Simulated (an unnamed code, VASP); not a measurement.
# LiBr in two plane-wave programs

Aim: how closely do two programs agree when they are given the same cell, functional and k mesh? The cell is taken from a series of VASP runs on this material, whose earlier steps may have relaxed, scaled or displaced it; both programs get it as it stands.

Program: the unnamed code. Level of theory: plane waves, with VASP 6.6.1 beside it; relaxation of cell and atoms at LDA. Results are calculated unless marked as measured.

### 1. Set-up

It takes space group Fm-3m (No. 225, cubic). Conventional cell: a = 5.307 Å, b = 5.307 Å, c = 5.307 Å, α = 90.00°, β = 90.00°, γ = 90.00°. Br has 6 Li at 2.65 Å nearest. Li has 6 Br at 2.65 Å nearest. Farther neighbours and most contacts between anions are not listed.

Coordinates:

```cif
data_structure
_symmetry_space_group_name_H-M 'P 1'
_symmetry_Int_Tables_number 1
_cell_length_a 3.7525
_cell_length_b 3.7525
_cell_length_c 3.7525
_cell_angle_alpha 60.000
_cell_angle_beta 60.000
_cell_angle_gamma 60.000
_cell_volume 37.36
loop_
_atom_site_label
_atom_site_type_symbol
_atom_site_fract_x
_atom_site_fract_y
_atom_site_fract_z
_atom_site_occupancy
Br1 Br 0.50000 0.50000 0.50000 1
Li2 Li 0.00000 0.00000 0.00000 1
```

### 2. VASP: relaxation of cell and atoms, LDA

The relaxed volume is the usual yardstick between codes: its relative difference is about their pressure difference at one cell divided by the bulk modulus.

Lines of VASP's logs that name or quote its potential files are left out.

INCAR

```
SYSTEM = LiBr
PREC = Accurate
ENCUT = 650
EDIFF = 1E-06
NELM = 100
ISMEAR = 0
SIGMA = 0.03
LREAL = .FALSE.
ALGO = Normal
GGA = CA
NBANDS = 11
LORBIT = 11
LWAVE = .FALSE.
LCHARG = .FALSE.
KPAR = 4
IBRION = 2
NSW = 50
ISIF = 3
EDIFFG = -0.006
```

POSCAR

```
LiBr
1.0
    0.0000000000      2.6533863716      2.6533863716
    2.6533863716      0.0000000000      2.6533863716
    2.6533863716      2.6533863716      0.0000000000
Br Li
1 1
Direct
    0.5000000000      0.5000000000      0.5000000000
    0.0000000000      0.0000000000      0.0000000000
```

KPOINTS

```
Automatic mesh
0
Gamma
6 6 6
0 0 0
```

The projector-augmented-wave data sets are Br and Li_sv (LDA family, release 64).

Command:

```sh
$ mpirun -np 4 vasp_std
```

Numbers of over 12 decimals in the logs are rounded to 6 here.

The log of the run:

```text
[banner, memory and clock lines left out]
running    4 mpi-ranks, on    1 nodes
 distrk:  each k-point on    1 cores,    4 groups
 distr:  one band on    1 cores,    1 groups

 POSCAR found type information on POSCAR BrLi
 POSCAR found :  2 types and       2 ions
 LDA part: xc-table for (Slater(with rela. corr.)+CA(PZ))
 , standard interpolation
 POSCAR, INCAR and KPOINTS ok, starting setup
 FFT: planning ... GRIDC
 FFT: planning ... GRID_SOFT
 FFT: planning ... GRID
 WAVECAR not read
 entering main loop
       N       E                     dE             d eps       ncg     rms          rms(c)
DAV:   1     0.433303515666E+02    0.43330E+02   -0.45851E+03   352   0.953E+02
DAV:   2    -0.494519911904E+01   -0.48276E+02   -0.46906E+02   486   0.155E+02
DAV:   3    -0.735402674770E+01   -0.24088E+01   -0.24025E+01   464   0.363E+01
DAV:   4    -0.740991657139E+01   -0.55890E-01   -0.55749E-01   500   0.525E+00
DAV:   5    -0.741034035041E+01   -0.42378E-03   -0.42377E-03   467   0.480E-01    0.212E+00
DAV:   6    -0.737829637822E+01    0.32044E-01   -0.41986E-02   468   0.961E-01    0.131E+00
DAV:   7    -0.737273277916E+01    0.55636E-02   -0.22892E-02   494   0.782E-01    0.407E-01
DAV:   8    -0.737266687465E+01    0.65905E-04   -0.18377E-03   427   0.278E-01    0.497E-02
DAV:   9    -0.737266253710E+01    0.43376E-05   -0.54777E-05   461   0.510E-02    0.160E-02
DAV:  10    -0.737266613319E+01   -0.35961E-05   -0.39170E-06   424   0.145E-02    0.415E-03
DAV:  11    -0.737266611971E+01    0.13479E-07   -0.77407E-07   242   0.580E-03
   1 F= -.73726661E+01 E0= -.73726661E+01  d E =-.737267E+01
 curvature:   0.00 expect dE= 0.000E+00 dE for cont linesearch  0.000E+00
 trial: gam= 0.00000 g(F)=  0.449E-61 g(S)=  0.410E-05 ort = 0.000E+00 (trialstep = 0.100E+01)
 search vector abs. value=  0.410E-05
 reached required accuracy - stopping structural energy minimisation
```

OUTCAR, selected parts (step 2):

```text
ion  position               nearest neighbor table
   1  0.500  0.500  0.500-   2 2.65   2 2.65   2 2.65   2 2.65   2 2.65   2 2.65
   2  0.000  0.000  0.000-   1 2.65   1 2.65   1 2.65   1 2.65   1 2.65   1 2.65

  LATTYP: Found a face centered cubic cell.
 ALAT       =     5.3067727432

 Subroutine GETGRP returns: Found 48 space group operations
 (whereof 48 operations were pure point group operations)

The static configuration has the point symmetry O_h .

 Found     16 irreducible k-points:

   k-points           NKPTS =     16   k-points in BZ     NKDIM =     16   number of bands    NBANDS=     11

   dimension x,y,z NGX =    32 NGY =   32 NGZ =   32
   dimension x,y,z NGXF=    64 NGYF=   64 NGZF=   64

   ENCUT  =  650.0 eV  47.77 Ry    6.91 a.u.   7.80  7.80  7.80*2*pi/ulx,y,z

   NELECT =      10.0000    total number of electrons

 k-points in reciprocal lattice and weights: Automatic mesh
   0.00000000  0.00000000  0.00000000       0.005
   0.16666667  0.00000000  0.00000000       0.037
   0.33333333  0.00000000  0.00000000       0.037
   0.50000000  0.00000000  0.00000000       0.019
   0.16666667  0.16666667  0.00000000       0.028
   0.33333333  0.16666667  0.00000000       0.111
   0.50000000  0.16666667  0.00000000       0.111
  -0.33333333  0.16666667  0.00000000       0.111
  -0.16666667  0.16666667  0.00000000       0.056
[...]
-0.33333333  0.33333333  0.16666667       0.111
  -0.33333333  0.50000000  0.16666667       0.056

 average (electrostatic) potential at core
       1 -68.7150       2 -64.9498

 E-fermi :   1.4295

 k-point     1 :       0.0000    0.0000    0.0000
  band No.  band energies     occupation
      1     -42.1014      2.00000
      2     -12.7458      2.00000
      3       1.1138      2.00000
      4       1.1138      2.00000
      5       1.1138      2.00000
      6       6.2950      0.00000
      7      11.5479      0.00000
      8      11.5479      0.00000
      9      11.5479      0.00000
     10      13.5052      0.00000
    ...

 k-point     2 :       0.1667    0.0000    0.0000
  band No.  band energies     occupation
      1     -42.1008      2.00000
      2     -12.6052      2.00000
      3      -0.0048      2.00000
      4       1.0264      2.00000
      5       1.0264      2.00000
      6       7.0504      0.00000
      7      10.6976      0.00000
      8      11.0266      0.00000
      9      11.0266      0.00000
     10      12.7334      0.00000
    ...

 k-point     3 :       0.3333    0.0000    0.0000
  band No.  band energies     occupation
      1     -42.0997      2.00000
      2     -12.2968      2.00000
      3      -1.6265      2.00000
      4       0.8693      2.00000
      5       0.8693      2.00000
      6       6.8573      0.00000
      7       9.5476      0.00000
      8       9.5476      0.00000
      9      12.1967      0.00000
     10      14.6692      0.00000
    ...

  Total        0.0075253      0.0075253      0.0075253     -0.0000000     -0.0000000     -0.0000000
  in kB        0.3227012      0.3227012      0.3227012     -0.0000000     -0.0000000     -0.0000000
  external PRESSURE =       0.3227012 kB  Pullay stress =       0.0000000 kB

  energy-cutoff  :      650.00
  volume of cell :       37.36
      direct lattice vectors                 reciprocal lattice vectors
     0.000000000  2.653386372  2.653386372    -0.188438444  0.188438444  0.188438444
     2.653386372  0.000000000  2.653386372     0.188438444 -0.188438444  0.188438444
     2.653386372  2.653386372  0.000000000     0.188438444  0.188438444 -0.188438444

 POSITION                                       TOTAL-FORCE (eV/Angst)
 -----------------------------------------------------------------------------------
      2.65339      2.65339      2.65339         0.000000      0.000000      0.000000
      0.00000      0.00000      0.00000        -0.000000     -0.000000     -0.000000
 -----------------------------------------------------------------------------------
    total drift:                                0.000000     -0.000000      0.000000

  FREE ENERGIE OF THE ION-ELECTRON SYSTEM (eV)
  ---------------------------------------------------
  free  energy   TOTEN  =        -7.3726661197 eV

  energy  without entropy=       -7.3726661197  energy(sigma->0) =       -7.37266612

 reached required accuracy - stopping structural energy minimisation

 total charge
# of ion       s       p       d       tot
------------------------------------------
    1        1.603   3.311   0.007   4.921
    2        2.009   0.053   0.000   2.061
--------------------------------------------------
tot          3.611   3.364   0.007   6.982

[... 3 further parts left out ...]
```

### 3. The unnamed code: relaxation of cell and atoms, LDA

The unnamed code runs on its default PAW (the set named soft_2) files.

The same cell, functional (in two slightly different forms), mesh and smearing now go to the unnamed code, which takes its cutoff from its data sets.

input.yaml

```yaml
crystal:
  lattice:
    - [0.0, 2.6533863716, 2.6533863716]
    - [2.6533863716, 0.0, 2.6533863716]
    - [2.6533863716, 2.6533863716, 0.0]
  atoms:
    - { symbol: Br, position: [0.5, 0.5, 0.5] }
    - { symbol: Li, position: [0.0, 0.0, 0.0] }
hamiltonian:
  xc: lda
  pseudopotentials: { kind: paw }
kpoints:
  mp_grid: { grid: [6, 6, 6] }
scf:
  occupations: { method: gaussian, width: 0.03 }
relax:
  f_tol: 0.01
  max_steps: 60
  cell: { stress_tol: 0.05 }
output:
  forces: true
  stress: true
```

Command:

```sh
$ dft run input.yaml --threads 4 --pin off --max-ram 9216MiB --backend cpu --events-out ev --progress --plain --runs-dir out
```

The log of the run:

```text
Engine: dft, x86_64-unknown-linux-gnu
Pseudopotentials: kind: paw
Pseudopotential: Br, paw, valence charge 7, recommended cutoff 420 eV (normal), Br.paw
Pseudopotential: Li, paw, valence charge 3, recommended cutoff 420 eV (normal), Li.paw
Functional definition: SPW92
  exchange = slater_x
  correlation = pw_c
Crystal: 2 atoms, lattice volume = 37.362 Å³
Basis set: ecut = 420 eV, 725 PW (Γ)
Bands: 9, of which v1, the nominal top of the filled ones, is band 5 counted from 1 (4 counted from 0)
Symmetry: 48 space group operations
Space group: Fm-3m (ITA 225), of the structure as read, at distance tolerance 3.3e-5 Å
k-points: 16 of 216
Non-local potential: Br, projectors of the file, l = 0: 2, l = 1: 2, l = 2: 2
Non-local potential: Li, projectors of the file, l = 0: 3, l = 1: 2, l = 2: 1
PAW form: soft (Blöchl's): semilocal exchange-correlation on the pseudo side does not see the compensation charge
PAW frozen core: Br, regenerated for the run's functional, and the local potential with it (the file was generated under x = pbe(κ = 0.804, μ = 0.219515), c = pbe(β = 0.066725))
PAW one-centre angular grid: Br, 110 points (default); XC on 64 Gauss nodes
PAW one-centre angular grid: Li, 110 points (default); XC on 64 Gauss nodes
Initial density: superposition of atomic densities (neutral atoms: chi_scale 0, normalization atom), corrected by the library's trained network
Initial wavefunctions: pseudopotential atomic-orbital guess
Functional: x = slater, c = lda
SCF iter   1: F=—  HF=-2898.680905 eV  |F-HF|=—  |Δ(HF+E_count)|=         —  Δρ=5.13e-3  dr2=4.21e-3  ethr=1.77e-3  ⟨swp⟩=5.0  Hψ=1054  notcnv=0
preconditioner: auto → none  [insulator: Δε(μ)=5.162 eV  Ē_g=13.292 eV  σ=0.030 eV  W_gap=1.00  n_scr=8 (ndim 8)  ℏωp=17.2 eV  f_vac=0.000  D(μ)=0.00/eV (n_scr^D=0)  ε∞_Penn≈2.7]
SCF iter   2: F=—  HF=-2898.676741 eV  |F-HF|=—  |Δ(HF+E_count)|=   4.16e-3  Δρ=2.32e-3  dr2=9.26e-4  ethr=4.21e-5  ⟨swp⟩=2.0  Hψ=399  notcnv=0
SCF iter   3: F=—  HF=-2898.675923 eV  |F-HF|=—  |Δ(HF+E_count)|=   8.18e-4  Δρ=1.60e-4  dr2=4.68e-6  ethr=9.26e-6  ⟨swp⟩=2.0  Hψ=263  notcnv=0
SCF iter   4: F=—  HF=-2898.675921 eV  |F-HF|=—  |Δ(HF+E_count)|=   1.57e-6  Δρ=2.76e-5  dr2=5.07e-7  ethr=4.68e-8  ⟨swp⟩=2.6  Hψ=203  notcnv=0
iter 5 did not close the SCF: its close was put off for the readings that it lacked (scf_convergence_deferred on its scf_iter line)
SCF iter   5: F=-2898.675921 eV  HF=-2898.675921 eV  |F-HF|=8.69e-10  |Δ(HF+E_count)|=   1.89e-7  Δρ=5.71e-6  dr2=3.56e-9  ethr=5.07e-9  ⟨swp⟩=2.0  Hψ=200  notcnv=0
SCF iter   6: F=-2898.675921 eV  HF=-2898.675921 eV  |F-HF|=1.36e-12  |Δ(HF+E_count)|=  7.59e-10  Δρ=1.10e-6  dr2=1.41e-10  ethr=3.56e-11  ⟨swp⟩=2.7  Hψ=482  notcnv=0
SCF 1 converged in 6 iterations: F = -2898.675921 eV  dr2 = 1.41e-10
  greatest PAW one-centre occupation: 1.000 electrons in one spin orbital (limit 2), on the Li atom at site 1 (counted from 0), in its partial waves of l = 0
relax step   1: F+E_penalty+E_count = -2898.67592122 eV  Δ(F+E_penalty+E_count) = +0.000e0 eV  max|allowed force component| = 6.163e-31 eV/Å  Δτ_max = 0.0000 Å  P = +0.075 GPa  Ω = 37.362 Å³  (6 SCF iters, dr2 threshold 1.00e-7 eV, accepted)
[...]
relax step   2: F+E_penalty+E_count = -2898.67592832 eV  Δ(F+E_penalty+E_count) = -7.099e-6 eV  max|allowed force component| = 2.743e-31 eV/Å  Δτ_max = 0.0000 Å  P = +0.004 GPa  Ω = 37.441 Å³  energy of the carried Pulay correction = -1.245e-5 eV  (3 SCF iters, dr2 threshold 1.41e-8 eV, accepted)
[...]
relax step   3: F+E_penalty+E_count = -2898.67593014 eV  Δ(F+E_penalty+E_count) = -1.826e-6 eV  max|allowed force component| = 1.294e-31 eV/Å  Δτ_max = 0.0000 Å  P = +0.004 GPa  Ω = 37.441 Å³  stress off target by 4.31e-3 GPa  SCF on the basis re-selected at this cell (its energy is not comparable with the rows above)  (4 SCF iters)
basis re-selected at this cell: Δ(F+E_penalty+E_count) = -1.826e-6 eV, ΔP = +0.000 GPa vs the last step (what re-selecting the basis moved, of the pressure what is left beyond the Pulay correction that the steps carried, after the strain that the cell walked since its last selection, with what the two solves' SCF thresholds leave and, on support functions, any second-order correction that the steps lacked; it is no m [...]
SCF converged after 4 iterations
Free energy (F): -2898.675930 eV
Harris-Foulkes:  -2898.675930 eV  (|F-HF|=4.55e-13)
Internal energy: -2898.675930 eV  (E = F + TS)
E sigma→0 (E₀):  -2898.675930 eV
Fermi energy:    5.344615 eV
--- Per-component energies (eV) ---
  E_band       = -94.726460
  E_kinetic    = 157.233329
  E_local      = -293.374968  (includes V_loc(G=0)·N_el)
  E_nonlocal   = 38.985476
  E_hartree    = 73.188905
  E_xc         = -273.158311
  E_vxc        = -120.348243  (∫ρ·V_xc dr)
  E_paw        = -2179.176931  (= ΣΔE_a)
  E_vpaw       = -23.599863  (= ΣTr[D̂ρ^β])
  E_aug_tail   = -0.000004  (compensation charges beyond the density's cutoff)
  E_ewald      = -422.579937
  E_core_change = 0.206511  (= ΣΔE_core)
  E_smearing   = -0.000000  (= −TS)
  E_closure    = 0.000000  (closes the sum)
  Σ components = -2898.675930   (vs F -2898.675930, Δ=0.00e0)
--- Forces (eV/Å), atoms counted from 1 ---
  atom   1  Br    -0.00000000    -0.00000000     0.00000000
  atom   2  Li    -0.00000000     0.00000000     0.00000000
  max |Σ_I F_I| component: 3.33e-31 eV/Å
--- Stress (GPa, compression-positive) ---
        0.004313      -0.000000      -0.000000
       -0.000000       0.004313      -0.000000
       -0.000000      -0.000000       0.004313
  P = ⅓ Tr σ = 0.0043 GPa (0.043 kbar)
--- Relaxed structure (2 steps of the walk, 2 accepted, 1 SCFs on fresh bases) ---
  F+E_penalty+E_count = -2898.67593014 eV   max|allowed force component| = 1.294e-31 eV/Å   (the final SCF, on the basis selected at the relaxed cell)
  cell:  # Å, volume = 37.4413 Å³
    - [0, 2.655259, 2.655259]
    - [2.655259, 0, 2.655259]
    - [2.655259, 2.655259, 0]
  atoms:
    - { symbol: Br, position: [0.5, 0.5, 0.5] }
    - { symbol: Li, position: [0, 0, 0] }
```

Run time: 0.55 s. Hardware: 4 threads of Intel Xeon at 2.60GHz (Ice Lake), shared host; peak memory 0.35 GiB.

### 4. Differences

Known differences besides the potentials themselves: the two LDA forms differ slightly; both relaxations stop at a tolerance, which leaves soft axes loose, and VASP keeps its plane-wave basis; the cutoff is 420 eV in the unnamed code and 650 eV in VASP; VASP's log shows a relativistic correction to its local exchange, the unnamed code's none; the unnamed code adds a Pulay correction to the stress that steers its cell, VASP none. Total energies have different zeros and are not compared.

The two programs side by side:

```
                                         quantity  unnamed  VASP  difference
                                      volume (Å³)   37.44  37.36     +0.21 %
edge a after relaxation, in the typed setting (Å)   3.755  3.752     +0.07 %
```

The walks stopped with 0.00 GPa left in the unnamed code and 0.03 GPa in VASP; each walk ends within a tolerance, so the volume difference is uncertain by about these residues over the bulk modulus, most in soft cells.

### 5. What came out

```json
{
  "difference in volume (relaxation of cell and atoms, LDA)": "0.21 %"
}
```

**Reading.** The difference in volume is 0.21 % (relaxation of cell and atoms, LDA), within the 1.2 % picked in this series as the mark of a large difference, as far as the stopping tolerances let one tell. How closely two codes agree says nothing of how well the functional describes the real material.

[Lines on the potential files, build, host, timing and source positions are cut from VASP's logs without a mark.]

[Logs are printed without paths, hosts, clocks, repeated set-up lines and the standing remarks that a program may print on its own settings, such as how far it seeks lower states.]

[Hosts, paths, dates, database ids (printed as entryN), source tags and the programs' standing remarks are cut or masked in the printed files.]
